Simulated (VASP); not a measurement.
# ScSi2 (P6/mmm) in VASP: settings compared, part 3 of 3

VASP 6.6.1. Earlier steps stand in the parts before.

## 5. Phonons, PBEsol+D4 (atoms moved at random, drawn with an rms of 0.1 Å)

File POSCAR:

```
ScSi2
1.0
    3.6600000000      0.0000000000      0.0000000000
   -1.8300000000      3.1696529779      0.0000000000
    0.0000000000      0.0000000000      3.8700000000
Sc Si
1 2
Cartesian
   -0.0427488000      0.0001521433      0.0539632800
    1.7715955500      1.0368410339      1.9751551200
   -0.0342447900      2.1754944910      1.9005453900
```

File INCAR.step1:

```
PREC     = Accurate       # precision mode
ENCUT    = 400            # plane-wave cutoff, eV
EDIFF    = 1E-8           # SCF threshold, eV
ISMEAR   = 0              # smearing method
SIGMA    = 0.01           # smearing width, eV
LREAL    = False          # projectors in reciprocal space
LASPH    = True           # aspherical terms in the spheres
NELM     = 100            # most SCF steps
ALGO     = Normal         # electronic algorithm
ISIF     = 3              # what is computed and relaxed
LWAVE    = False          # write WAVECAR
LCHARG   = False          # write CHGCAR
GGA      = PS             # functional
IVDW     = 13             # dispersion correction
IMIX     = 1            
AMIX     = 0.2          
IBRION   = 2              # ionic algorithm
NSW      = 40             # ionic steps
EDIFFG   = -0.002         # ionic threshold
```

File INCAR.step2:

```
PREC     = Accurate       # precision mode
ENCUT    = 400            # plane-wave cutoff, eV
EDIFF    = 1E-8           # SCF threshold, eV
ISMEAR   = 0              # smearing method
SIGMA    = 0.01           # smearing width, eV
LREAL    = False          # projectors in reciprocal space
LASPH    = True           # aspherical terms in the spheres
NELM     = 100            # most SCF steps
ALGO     = Normal         # electronic algorithm
ISIF     = 2              # what is computed and relaxed
LWAVE    = False          # write WAVECAR
LCHARG   = False          # write CHGCAR
GGA      = PS             # functional
IVDW     = 13             # dispersion correction
IMIX     = 1            
AMIX     = 0.2          
IBRION   = 6              # ionic algorithm
NFREE    = 2            
POTIM    = 0.015          # step
NSW      = 1              # ionic steps
```

File KPOINTS:

```
regular mesh
0
Gamma
  6 6 5
```

Potentials or basis: VASP PAW PBE potentials, release 64 (Sc_sv_GW, Si_GW).

Command:

```bash
$ cat potpaw_PBE.64/Sc_sv_GW/POTCAR potpaw_PBE.64/Si_GW/POTCAR > POTCAR
$ cp INCAR.step1 INCAR
$ mpirun -np 1 vasp_std > vasp.out
$ cp CONTCAR POSCAR
$ cp INCAR.step2 INCAR
$ mpirun -np 1 vasp_std > vasp.out
```

OUTCAR:

```text
PREC = Accurate
   ENCUT = 400
   EDIFF = 1E-8
   ISMEAR = 0
   LREAL = False
   LASPH = True
   NELM = 100
   ISIF = 2
   GGA = PS
   IVDW = 13
   IMIX = 1
   AMIX = 0.2
   IBRION = 6
   NFREE = 2
   POTIM = 0.015
   NSW = 1

 ion  position               nearest neighbor table
   1  0.990  0.004  0.005-   3 2.85   2 2.85   3 2.85   2 2.85   3 2.85   2 2.85   3 2.85   2 2.85
                             2 2.89   3 2.89   2 2.89   3 2.89
   2  0.655  0.336  0.506-   3 2.26   3 2.26   3 2.28   1 2.85   1 2.85   1 2.85   1 2.85   1 2.89
                             1 2.89
   3  0.324  0.673  0.505-   2 2.26   2 2.26   2 2.28   1 2.85   1 2.85   1 2.85   1 2.85   1 2.89
                             1 2.89

  LATTYP: Found a triclinic cell.
 ALAT       =     3.9560739798
 B/A-ratio  =     0.9807120561
 C/A-ratio  =     0.8826087168
 COS(alpha) =     0.0010021066
 COS(beta)  =     0.0020111745
 COS(gamma) =     0.4919494607

  Lattice vectors:

 A1 = (   1.9430129326,  -3.4460424780,   0.0036493256)
 A2 = (   3.8797673367,  -0.0035743886,   0.0018970456)
 A3 = (   0.0017886527,  -0.0033555414,   3.4916633084)

Analysis of symmetry for initial positions (statically):
=====================================================================
 Subroutine PRICEL returns:
 Original cell was already a primitive cell.

 Routine SETGRP: Setting up the symmetry group for a
 triclinic supercell.

 Subroutine GETGRP returns: Found  1 space group operations
 (whereof  1 operations were pure point group operations)
 out of a pool of  2 trial point group operations.

The static configuration has the point symmetry C_1 .

Analysis of symmetry for dynamics (positions and initial velocities):
=====================================================================
 Subroutine PRICEL returns:
 Original cell was already a primitive cell.

[... 378 lines left out ...]

 val. band max:        9.6166670804   @ k =  -0.3333   0.1667   0.4000
 cond. band min:       9.6720277676   @ k =   0.5000  -0.1667   0.2000
 fundamental gap:      0.0553606872
 Fermi energy:         9.6719321558

 k-point     1 :       0.0000    0.0000    0.0000
  band No.  band energies     occupation
      1     -39.6782      2.00000
      2     -18.4506      2.00000
      3     -18.4405      2.00000
      4     -18.3944      2.00000
      5      -3.5379      2.00000
      6       5.5336      2.00000
      7       5.7380      2.00000
      8       8.0459      2.00000
      9       8.1489      2.00000
     10       8.5813      2.00000
     11      10.0940      0.00000
     12      10.2715      0.00000
     13      11.4328      0.00000
[... 354 lines left out ...]
  band No.  band energies     occupation
      1     -39.6698      2.00000
      2     -18.5096      2.00000
      3     -18.4613      2.00000
      4     -18.4340      2.00000
      5      -0.8359      2.00000
      6       0.4785      2.00000
      7       4.8596      2.00000
      8       6.7690      2.00000
      9       6.8114      2.00000
     10       9.1409      2.00000
     11      11.0778      0.00000
     12      11.4787      0.00000
     13      11.8723      0.00000

 [... further k-points ...]

------------------------ aborting loop because EDIFF is reached ----------------------------------------

  DFT-D4 for vdW energy calculation

  Edisp (eV):   -0.73564
[... 26 lines left out ...]
  FREE ENERGIE OF THE ION-ELECTRON SYSTEM (eV)
  ---------------------------------------------------
  free  energy   TOTEN  =       -22.6170937698 eV

  energy  without entropy=      -22.6170286550  energy(sigma->0) =      -22.61706121

 INTERNAL STRAIN TENSORS FROM DISPLACED ATOMS
 ============================================

 INTERNAL STRAIN TENSOR FOR ION    1 for displacements in x,y,z  (eV/Angst):
          X           Y           Z          XY          YZ          ZX
  --------------------------------------------------------------------------------
  x    -0.00328    -0.00795    -0.01103    -0.00201     0.00011     0.00066
  y    -0.01535    -0.00007    -0.01615    -0.00231     0.00060     0.00004
  z    -0.00241    -0.00385     0.00249    -0.00010    -0.00529    -0.00015

 INTERNAL STRAIN TENSOR FOR ION    3 for displacements in x,y,z  (eV/Angst):
          X           Y           Z          XY          YZ          ZX
  --------------------------------------------------------------------------------
  x    -0.04218    -0.05871     0.07568   -12.66349    -0.04089    -0.24818
  y   -11.71486    10.51707     0.79153     0.01205    -0.01151    -0.02374
  z     0.04586    -0.01712    -0.02576     0.00161     0.72882    -0.32578

 Eigenvectors and eigenvalues of the dynamical matrix
 ----------------------------------------------------

   1 f  =   16.387747 THz   102.967253 2PiTHz  546.636412 cm-1    67.774247 meV
             X         Y         Z           dx          dy          dz
      3.831921  0.011863  0.019822     0.000020    0.000001    0.000065
      1.891203  1.153264  1.765872    -0.706649   -0.027234    0.000349
     -0.048356  2.317037  1.759839     0.706514    0.027239   -0.000425
[... 43 lines left out ...]
   9 f/i=    0.008005 THz     0.050297 2PiTHz    0.267019 cm-1     0.033106 meV
             X         Y         Z           dx          dy          dz
      3.831921  0.011863  0.019822    -0.106007   -0.578457   -0.312443
      1.891203  1.153264  1.765872    -0.084080   -0.458282   -0.247357
     -0.048356  2.317037  1.759839    -0.084087   -0.458281   -0.247305

 ELASTIC MODULI CONTR FROM IONIC RELAXATION (kBar)
 Direction    XX          YY          ZZ          XY          YZ          ZX
 --------------------------------------------------------------------------------
 XX        -322.4218    289.3744     21.7902     -0.1745     -1.7553     -0.0172
 YY         289.3744   -259.7541    -19.5273     -2.6071      1.0622      0.1881
 ZZ          21.7902    -19.5273     -1.4985      2.0430      0.5586     -0.1539
 XY          -0.1745     -2.6071      2.0430   -357.0766     -1.0347     -7.0289
 YZ          -1.7553      1.0622      0.5586     -1.0347    -14.6801      6.5725
 ZX          -0.0172      0.1881     -0.1539     -7.0289      6.5725     -3.1019
 --------------------------------------------------------------------------------
```

OUTCAR.step1:

```text
PREC = Accurate
   ENCUT = 400
   EDIFF = 1E-8
   ISMEAR = 0
   LREAL = False
   LASPH = True
   NELM = 100
   ISIF = 3
   GGA = PS
   IVDW = 13
   IMIX = 1
   AMIX = 0.2
[... 818 lines left out ...]
      1     -39.6929      2.00000
      2     -18.4252      2.00000
      3     -18.4189      2.00000
      4     -18.4185      2.00000
      5      -3.5387      2.00000
      6       5.5350      2.00000
      7       5.7396      2.00000
      8       8.0529      2.00000
      9       8.1390      2.00000
     10       8.5803      2.00000
     11      10.0970      0.00000
     12      10.2738      0.00000
     13      11.4263      0.00000
[... 402 lines left out ...]
  FREE ENERGIE OF THE ION-ELECTRON SYSTEM (eV)
  ---------------------------------------------------
  free  energy   TOTEN  =       -22.5295694863 eV

  energy  without entropy=      -22.5295025136  energy(sigma->0) =      -22.52953600

 reached required accuracy - stopping structural energy minimisation
```

Run time: 35 min. Hardware: 1 thread of Intel Xeon Platinum 8559C (Emerald Rapids), shared host; peak memory 0.25 GiB.

The run converged, but some of its settings lie outside the range that counts as converged, so its numbers aren't taken as properties of the crystal.

Results:

```yaml
Relaxed_volume: 15.55 Å³/atom
Relaxed_cell: a = 3.880 Å, b = 3.956 Å, c = 3.492 Å, α = 90.12°, β = 89.94°, γ = 119.47°
Space_group_after_relaxing_to_0.05_Å: Cmmm (No. 65)
Highest_phonon_frequency_at_Γ_LO-TO_splitting_left_out: 547 cm⁻¹
Dispersion_energy_per_atom: -0.245 eV
```

Caveat: the cutoff is under 1.25 times the usual one of these potentials, so pressure, stress and relaxed cells hold a basis-set (Pulay) error; the PAW data sets were made with another functional, which shifts forces and pressure a little.

## 6. For comparison

An earlier run on the cell as given: functional PBE; potentials or basis VASP PAW PBE potentials, release 64 (Sc_sv, Si); cutoff 520 eV; k mesh 8 × 8 × 7; occupations fermi-dirac, width 0.05 eV; no spin polarisation.

- Pressure: 25.2 GPa
- Band gap on the k mesh: none (metal or under the smearing width)
